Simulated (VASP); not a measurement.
# In14Ga (a cell with a defect) in VASP: a series of runs

Runs on In14Ga (a cell with a defect). Level: PBEsol. Tasks: single point.

Program: VASP 6.6.1. These are calculated values, not measurements. Logs are shortened: lines on timing, memory, paths and dates and some standing lists are left out, and cuts for length are marked.

## Step 1: The cell of the first run

The cell holds a defect, 15 atoms: a = 7.452 Å, b = 7.452 Å, c = 7.452 Å, α = 90.00°, β = 90.00°, γ = 90.00°.

## Step 2: Single point, PBEsol

Input file INCAR:

```
ALGO = Normal ; EDIFF = 1E-7
ENCUT = 520 ; GGA = PS
ISIF = 2 ; ISMEAR = 0
LASPH = True ; LCHARG = False
LREAL = Auto ; LWAVE = False
NBANDS = 110 ; NELM = 80
PREC = Accurate ; SIGMA = 0.1
```

Input file KPOINTS:

```
k-points
0
Gamma
  3 3 3
```

Input file POSCAR:

```
In14Ga
1.0
    7.4517846848      0.0000000000      0.0000000000
    0.0000000000      7.4517846848      0.0000000000
    0.0000000000      0.0000000000      7.4517846848
Ga In
1 14
Direct
    0.0275132748      0.0275132748      0.0275132748
    0.4672982577      0.0155972032      0.0155972032
    0.0155972032      0.4672982577      0.0155972032
    0.0155972032      0.0155972032      0.4672982577
    0.4946064810      0.4946064810     -0.0078457715
    0.4946064810     -0.0078457715      0.4946064810
    0.7407640228      0.2454005419      0.2454005419
   -0.0078457715      0.4946064810      0.4946064810
    0.2454005419      0.7407640228      0.2454005419
    0.2454005419      0.2454005419      0.7407640228
    0.5086051410      0.5086051410      0.5086051410
    0.7611258564      0.7611258564      0.2134149157
    0.7611258564      0.2134149157      0.7611258564
    0.2134149157      0.7611258564      0.7611258564
    0.7667898687      0.7667898687      0.7667898687
```

Potentials or basis: VASP PAW PBE potentials, release 64 (Ga_d, In_d).

Launch:

```sh
$ cat potpaw_PBE.64/Ga_d/POTCAR potpaw_PBE.64/In_d/POTCAR > POTCAR
$ mpirun -np 1 vasp_std > vasp.out
```

OUTCAR:

```text
EDIFF = 1E-7
   ENCUT = 520
   GGA = PS
   ISIF = 2
   ISMEAR = 0
   LASPH = True
   LREAL = Auto
   NELM = 80
   PREC = Accurate

 ion  position               nearest neighbor table
   1  0.028  0.028  0.028-  12 3.13  13 3.13  14 3.13   7 3.14   9 3.14  10 3.14   2 3.28   3 3.28
                             4 3.28  15 3.37
   2  0.467  0.016  0.016-   9 3.14  10 3.14   7 3.17  12 3.25  13 3.25   1 3.28  14 3.28  15 3.44
                             6 3.58   5 3.58   6 3.89   5 3.89
   3  0.016  0.467  0.016-   7 3.14  10 3.14   9 3.17  12 3.25  14 3.25   1 3.28  13 3.28  15 3.44
                             5 3.58   8 3.58   8 3.89   5 3.89
   4  0.016  0.016  0.467-   7 3.14   9 3.14  10 3.17  13 3.25  14 3.25   1 3.28  12 3.28  15 3.44
                             6 3.58   8 3.58   8 3.89   6 3.89
   5  0.495  0.495  0.992-   7 3.22   9 3.22  10 3.23  12 3.26  15 3.32  14 3.36  13 3.36   3 3.58
                             2 3.58  11 3.61  11 3.85   2 3.89   3 3.89
   6  0.495  0.992  0.495-   7 3.22  10 3.22   9 3.23  13 3.26  15 3.32  14 3.36  12 3.36   4 3.58
                             2 3.58  11 3.61  11 3.85   4 3.89   2 3.89
   7  0.741  0.245  0.245-   1 3.14   3 3.14   4 3.14   2 3.17   5 3.22   6 3.22   8 3.23  11 3.27
                            13 3.62  12 3.62  12 3.85  13 3.85
   8  0.992  0.495  0.495-   9 3.22  10 3.22   7 3.23  14 3.26  15 3.32  12 3.36  13 3.36   4 3.58
                             3 3.58  11 3.61  11 3.85   4 3.89   3 3.89
   9  0.245  0.741  0.245-   1 3.14   2 3.14   4 3.14   3 3.17   5 3.22   8 3.22   6 3.23  11 3.27
                            14 3.62  12 3.62  12 3.85  14 3.85
  10  0.245  0.245  0.741-   1 3.14   2 3.14   3 3.14   4 3.17   6 3.22   8 3.22   5 3.23  11 3.27
                            13 3.62  14 3.62  13 3.85  14 3.85
  11  0.509  0.509  0.509-   7 3.27   9 3.27  10 3.27  15 3.33  13 3.45  14 3.45  12 3.45   6 3.61
                             5 3.61   8 3.61   5 3.85   6 3.85   8 3.85
  12  0.761  0.761  0.213-   1 3.13   2 3.25   3 3.25   5 3.26   4 3.28  15 3.33   8 3.36   6 3.36
                            11 3.45   7 3.62   9 3.62   7 3.85   9 3.85
  13  0.761  0.213  0.761-   1 3.13   2 3.25   4 3.25   6 3.26   3 3.28  15 3.33   8 3.36   5 3.36
                            11 3.45   7 3.62  10 3.62   7 3.85  10 3.85
  14  0.213  0.761  0.761-   1 3.13   3 3.25   4 3.25   8 3.26   2 3.28  15 3.33   6 3.36   5 3.36
                            11 3.45   9 3.62  10 3.62   9 3.85  10 3.85
  15  0.767  0.767  0.767-   5 3.32   6 3.32   8 3.32  12 3.33  13 3.33  14 3.33  11 3.33   1 3.37
                             3 3.44   4 3.44   2 3.44

  LATTYP: Found a simple cubic cell.
 ALAT       =     7.4517846848

  Lattice vectors:

 A1 = (   7.4517846848,   0.0000000000,   0.0000000000)
 A2 = (   0.0000000000,   7.4517846848,   0.0000000000)
 A3 = (   0.0000000000,   0.0000000000,   7.4517846848)

Analysis of symmetry for initial positions (statically):
=====================================================================
 Subroutine PRICEL returns:
 Original cell was already a primitive cell.

 Routine SETGRP: Setting up the symmetry group for a
 simple cubic supercell.

 Subroutine GETGRP returns: Found  6 space group operations
 (whereof  6 operations were pure point group operations)
 out of a pool of 48 trial point group operations.

The static configuration has the point symmetry C_3v.

Analysis of symmetry for dynamics (positions and initial velocities):
=====================================================================
 Subroutine PRICEL returns:
 Original cell was already a primitive cell.

 Routine SETGRP: Setting up the symmetry group for a
 simple cubic supercell.

 Subroutine GETGRP returns: Found  6 space group operations
 (whereof  6 operations were pure point group operations)
 out of a pool of 48 trial point group operations.

The dynamic configuration has the point symmetry C_3v.

 Subroutine INISYM returns: Found  6 space group operations
 (whereof  6 operations are pure point group operations),
 and found     1 'primitive' translations

----------------------------------------------------------------------------------------

                                     Primitive cell

  volume of cell :     413.7909

  direct lattice vectors                    reciprocal lattice vectors
     7.451784685  0.000000000  0.000000000     0.134196041  0.000000000  0.000000000
     0.000000000  7.451784685  0.000000000     0.000000000  0.134196041  0.000000000
[... 58 lines left out ...]
  Shift w.r.t. Gamma in fractional coordinates (k-lattice)
     0.000000000  0.000000000  0.000000000

 Subroutine IBZKPT returns following result:
 ===========================================

 Found      6 irreducible k-points:

 Following reciprocal coordinates:
            Coordinates               Weight
  0.000000  0.000000  0.000000      1.000000
  0.333333  0.000000  0.000000      6.000000
  0.333333  0.333333  0.000000      6.000000
 -0.333333  0.333333  0.000000      6.000000
  0.333333  0.333333  0.333333      2.000000
 -0.333333  0.333333  0.333333      6.000000
   k-points           NKPTS =      6   k-points in BZ     NKDIM =      6   number of bands    NBANDS=    110
   number of dos      NEDOS =    301   number of ions     NIONS =     15
   total plane-waves  NPLWV = 175616
   dimension x,y,z NGX =    56 NGY =   56 NGZ =   56
   dimension x,y,z NGXF=   112 NGYF=  112 NGZF=  112
   ions per type =               1  14
   NGX,Y,Z   is equivalent  to a cutoff of  12.49, 12.49, 12.49 a.u.
   NGXF,Y,Z  is equivalent  to a cutoff of  24.99, 24.99, 24.99 a.u.
 SYSTEM =  unknown system
   PREC   = accura    normal or accurate (medium, high low for compatibility)
   ISTART =      0    job   : 0-new  1-cont  2-samecut
   ICHARG =      2    charge: 1-file 2-atom 10-const
   ISPIN  =      1    spin polarized calculation?
   LNONCOLLINEAR =      F non collinear calculations
   LSORBIT =      F    spin-orbit coupling
   LASPH  =      T    aspherical Exc in radial PAW
   ENCUT  =  520.0 eV  38.22 Ry    6.18 a.u.  13.86 13.86 13.86*2*pi/ulx,y,z
   NELM   =     80;   NELMIN=  2; NELMDL= -5     # of ELM steps
   EDIFF  = 0.1E-06   stopping-criterion for ELM
   LREAL  =      T    real-space projection
   EDIFFG = 0.1E-05   stopping-criterion for IOM
   NSW    =      0    number of steps for IOM
   IBRION =     -1    ionic relax: 0-MD 1-quasi-New 2-CG
   NFREE  =      0    steps in history (QN), initial steepest desc. (CG)
   ISIF   =      2    stress and relaxation
   ISYM   =      2    0-nonsym 1-usesym 2-fastsym
   POTIM  = 0.5000    time-step for ionic-motion
   TEBEG  =    0.0;   TEEND  =   0.0 temperature during run
   PSTRESS=    0.0 pullay stress
   NELECT =     195.0000    total number of electrons
   NUPDOWN=      -1.0000    fix difference up-down
   EMIN   =  10.00;   EMAX   =-10.00  energy-range for DOS
   EFERMI =   0.00;   METHOD = LEGACY
   ISMEAR =     0;   SIGMA  =   0.10  broadening in eV -4-tet -1-fermi 0-gaus
   EFERMI_NEDOS =   21; number of points for ismear=-14 and -15
   IALGO  =     38    algorithm
   IMIX   =      4    mixing-type and parameters
     AMIX     =   0.40;   BMIX     =  1.00
     AMIX_MAG =   1.60;   BMIX_MAG =  1.00
  volume/ion in A,a.u.               =      27.59       186.16
  Fermi-wavevector in a.u.,A,eV,Ry     =   1.273971  2.407455 22.082270  1.623001
  Thomas-Fermi vector in A             =   2.406764
   LORBIT       =      0    0 simple, 1 ext, 2 COOP (PROOUT), +10 PAW based schemes
   GGA     = PS    functional components
   LHFCALC =     F    Hartree Fock is set to
   AEXX    =    0.0000 exact exchange contribution
   IVDW    =     0    specifies the selected vdW correction
   LEPSILON=     F    determine dielectric tensor
   LRPA    =     F    only Hartree local field effects (RPA)
 non-spin polarized calculation
 Gauss-broadening in eV      SIGMA  =   0.10
  energy-cutoff  :      520.00
  volume of cell :      413.79
 maximum number of plane-waves:     11161
   NGX = 27   NGY = 27   NGZ = 27

 number of electron     195.0000003 magnetization

 Free energy of the ion-electron system (eV)
  ---------------------------------------------------
  ext. energy  EPLUGINS =         0.00000000
  ---------------------------------------------------
  free energy    TOTEN  =       -44.14375967 eV

  energy without entropy =      -44.08640104  energy(sigma->0) =      -44.11508036

 E-fermi :   6.3529     XC(G=0): -10.0568

 val. band max:        6.3296901145   @ k =  -0.3333   0.3333   0.0000
 cond. band min:       6.3959854088   @ k =  -0.3333   0.3333   0.3333
 fundamental gap:      0.0662952944
 Fermi energy:         6.3528920352

 k-point     1 :       0.0000    0.0000    0.0000
  band No.  band energies     occupation
      1      -8.3153      2.00000
      2      -8.3153      2.00000
      3      -8.2985      2.00000
      4      -8.2985      2.00000
      5      -8.2930      2.00000
      6      -8.2148      2.00000
[... 661 lines left out ...]
    108       8.2479      0.00000
    109       8.2723      0.00000
 [bands above 109 left out]

------------------------ aborting loop because EDIFF is reached ----------------------------------------

  FORCE on cell =-STRESS in cart. coord.  units (eV):
  Direction    XX          YY          ZZ          XY          YZ          ZX
  --------------------------------------------------------------------------------------
  -------------------------------------------------------------------------------------
  Total       -4.5445068     -4.5445068     -4.5445068      0.1777804      0.1777804      0.1777804
  in kB      -17.5961010    -17.5961010    -17.5961010      0.6883566      0.6883566      0.6883566
  external PRESSURE =     -17.5961010 kB  Pullay stress =       0.0000000 kB

 VOLUME and BASIS-vectors are now :
 -----------------------------------------------------------------------------
  energy-cutoff  :      520.00
  volume of cell :      413.79
      direct lattice vectors                 reciprocal lattice vectors
     7.451784685  0.000000000  0.000000000     0.134196041  0.000000000  0.000000000
     0.000000000  7.451784685  0.000000000     0.000000000  0.134196041  0.000000000
     0.000000000  0.000000000  7.451784685     0.000000000  0.000000000  0.134196041

 POSITION                                       TOTAL-FORCE (eV/Angst)
 -----------------------------------------------------------------------------------
      0.20502      0.20502      0.20502         0.000255      0.000255      0.000255
      3.48221      0.11623      0.11623         0.012116     -0.008233     -0.008233
      0.11623      3.48221      0.11623        -0.008233      0.012116     -0.008233
      0.11623      0.11623      3.48221        -0.008233     -0.008233      0.012116
      3.68570      3.68570      7.39332         0.008495      0.008495     -0.017965
      3.68570      7.39332      3.68570         0.008495     -0.017965      0.008495
      5.52001      1.82867      1.82867        -0.005102      0.010009      0.010009
      7.39332      3.68570      3.68570        -0.017965      0.008495      0.008495
      1.82867      5.52001      1.82867         0.010009     -0.005102      0.010009
      1.82867      1.82867      5.52001         0.010009      0.010009     -0.005102
      3.79002      3.79002      3.79002        -0.032109     -0.032109     -0.032109
      5.67175      5.67175      1.59032        -0.000474     -0.000474      0.013811
      5.67175      1.59032      5.67175        -0.000474      0.013811     -0.000474
      1.59032      5.67175      5.67175         0.013811     -0.000474     -0.000474
      5.71395      5.71395      5.71395         0.009399      0.009399      0.009399
 -----------------------------------------------------------------------------------
    total drift:                               -0.042163     -0.042163     -0.042152

  FREE ENERGIE OF THE ION-ELECTRON SYSTEM (eV)
  ---------------------------------------------------
  free  energy   TOTEN  =       -44.1437596734 eV

  energy  without entropy=      -44.0864010413  energy(sigma->0) =      -44.11508036
```

It took 3.7 min on 1 thread of Intel Xeon 6975P-C (Granite Rapids), shared host; peak memory 0.49 GiB.

Results:

```
Free energy            : -44.1438 eV
Pressure               : -1.8 GPa
Largest force          : 0.056 eV/Å
Band gap on the k mesh : zero (an odd number of electrons rules out a gap without spin polarisation)
```

Forces in eV/Å, atoms in the order of the input:
```
Ga   0.000  0.000  0.000
In   0.012 -0.008 -0.008
In  -0.008  0.012 -0.008
In  -0.008 -0.008  0.012
In   0.008  0.008 -0.018
In   0.008 -0.018  0.008
In  -0.005  0.010  0.010
In  -0.018  0.008  0.008
In   0.010 -0.005  0.010
In   0.010  0.010 -0.005
In  -0.032 -0.032 -0.032
In   0.000  0.000  0.014
In   0.000  0.014  0.000
In   0.014  0.000  0.000
In   0.009  0.009  0.009
```

Stress tensor (GPa, compression positive):
```
-1.76  0.07  0.07
 0.07 -1.76  0.07
 0.07  0.07 -1.76
```

Caveat: the PAW data sets were made with another functional, which shifts forces and pressure a little; spin-orbit coupling is left out, which moves the levels of the heavy elements.

## Step 3: Single point, PBEsol

Input file INCAR:

```
SYSTEM = In14Ga
PREC = Accurate ; ENCUT = 520
EDIFF = 1E-6 ; ISMEAR = 0
SIGMA = 0.1 ; LREAL = Auto
LASPH = .True. ; NELM = 60
ALGO = Normal ; ISIF = 2
LWAVE = .False. ; LCHARG = .False.
GGA = PS ; NBANDS = 110
```

Input file KPOINTS:

```
Automatic mesh
0
Gamma
  3 3 3
  0 0 0
```

Input file POSCAR:

```
In14Ga
1.0
    7.4517846848      0.0000000000      0.0000000000
    0.0000000000      7.4517846848      0.0000000000
    0.0000000000      0.0000000000      7.4517846848
Ga In
1 14
Direct
    0.0580762889      0.0580762889      0.0580762889
    0.4819132801      0.0116855228      0.0116855228
    0.0116855228      0.4819132801      0.0116855228
    0.0116855228      0.0116855228      0.4819132801
    0.4917616591      0.4917616591     -0.0052098929
    0.4917616591     -0.0052098929      0.4917616591
    0.7454168679      0.2437701942      0.2437701942
   -0.0052098929      0.4917616591      0.4917616591
    0.2437701942      0.7454168679      0.2437701942
    0.2437701942      0.2437701942      0.7454168679
    0.5001122761      0.5001122761      0.5001122761
    0.7651091975      0.7651091975      0.2214319213
    0.7651091975      0.2214319213      0.7651091975
    0.2214319213      0.7651091975      0.7651091975
    0.7652727825      0.7652727825      0.7652727825
```

Potentials or basis: VASP PAW PBE potentials, release 64 (Ga_d, In_d).

Launch:

```sh
$ cat potpaw_PBE.64/Ga_d/POTCAR potpaw_PBE.64/In_d/POTCAR > POTCAR
$ mpirun -np 1 vasp_std > vasp.out
```

Wall time 3.3 min (1 thread of Intel Xeon 6975P-C (Granite Rapids), shared host); peak memory 0.49 GiB.

The run converged. Its results:

```yaml
Free_energy: -44.1023 eV
Pressure: -1.7 GPa
Largest_force: 0.153 eV/Å
Band_gap_on_the_k_mesh: zero (an odd number of electrons rules out a gap without spin polarisation)
```

Forces on the atoms (eV/Å):
```
Ga  -0.089 -0.089 -0.089
In  -0.009  0.008  0.008
In   0.008 -0.009  0.008
In   0.008  0.008 -0.009
In   0.032  0.032 -0.003
In   0.032 -0.003  0.032
In  -0.016  0.021  0.021
In  -0.003  0.032  0.032
In   0.021 -0.016  0.021
In   0.021  0.021 -0.016
In   0.012  0.012  0.012
In  -0.005 -0.005 -0.013
In  -0.005 -0.013 -0.005
In  -0.013 -0.005 -0.005
In   0.006  0.006  0.006
```

Stress tensor (GPa, compression positive):
```
-1.70 -0.06 -0.06
-0.06 -1.70 -0.06
-0.06 -0.06 -1.70
```

Levels at points of the mesh, in eV from the Fermi level:
| k point | band 94 | band 95 | band 96 | band 97 | band 98 | band 99 | band 100 | band 101 |
| --- | --- | --- | --- | --- | --- | --- | --- | --- |
| (0.00, 0.00, 0.00) | -2.38 | -1.91 | -0.48 | 0.37 | 0.37 | 0.46 | 0.59 | 0.59 |

Caveat: the PAW data sets were made with another functional, which shifts forces and pressure a little; spin-orbit coupling is left out, which moves the levels of the heavy elements.

(Continued in part 2 of 2.)

The gap in the log of VASP goes by the Fermi energy; the results here count the filled bands.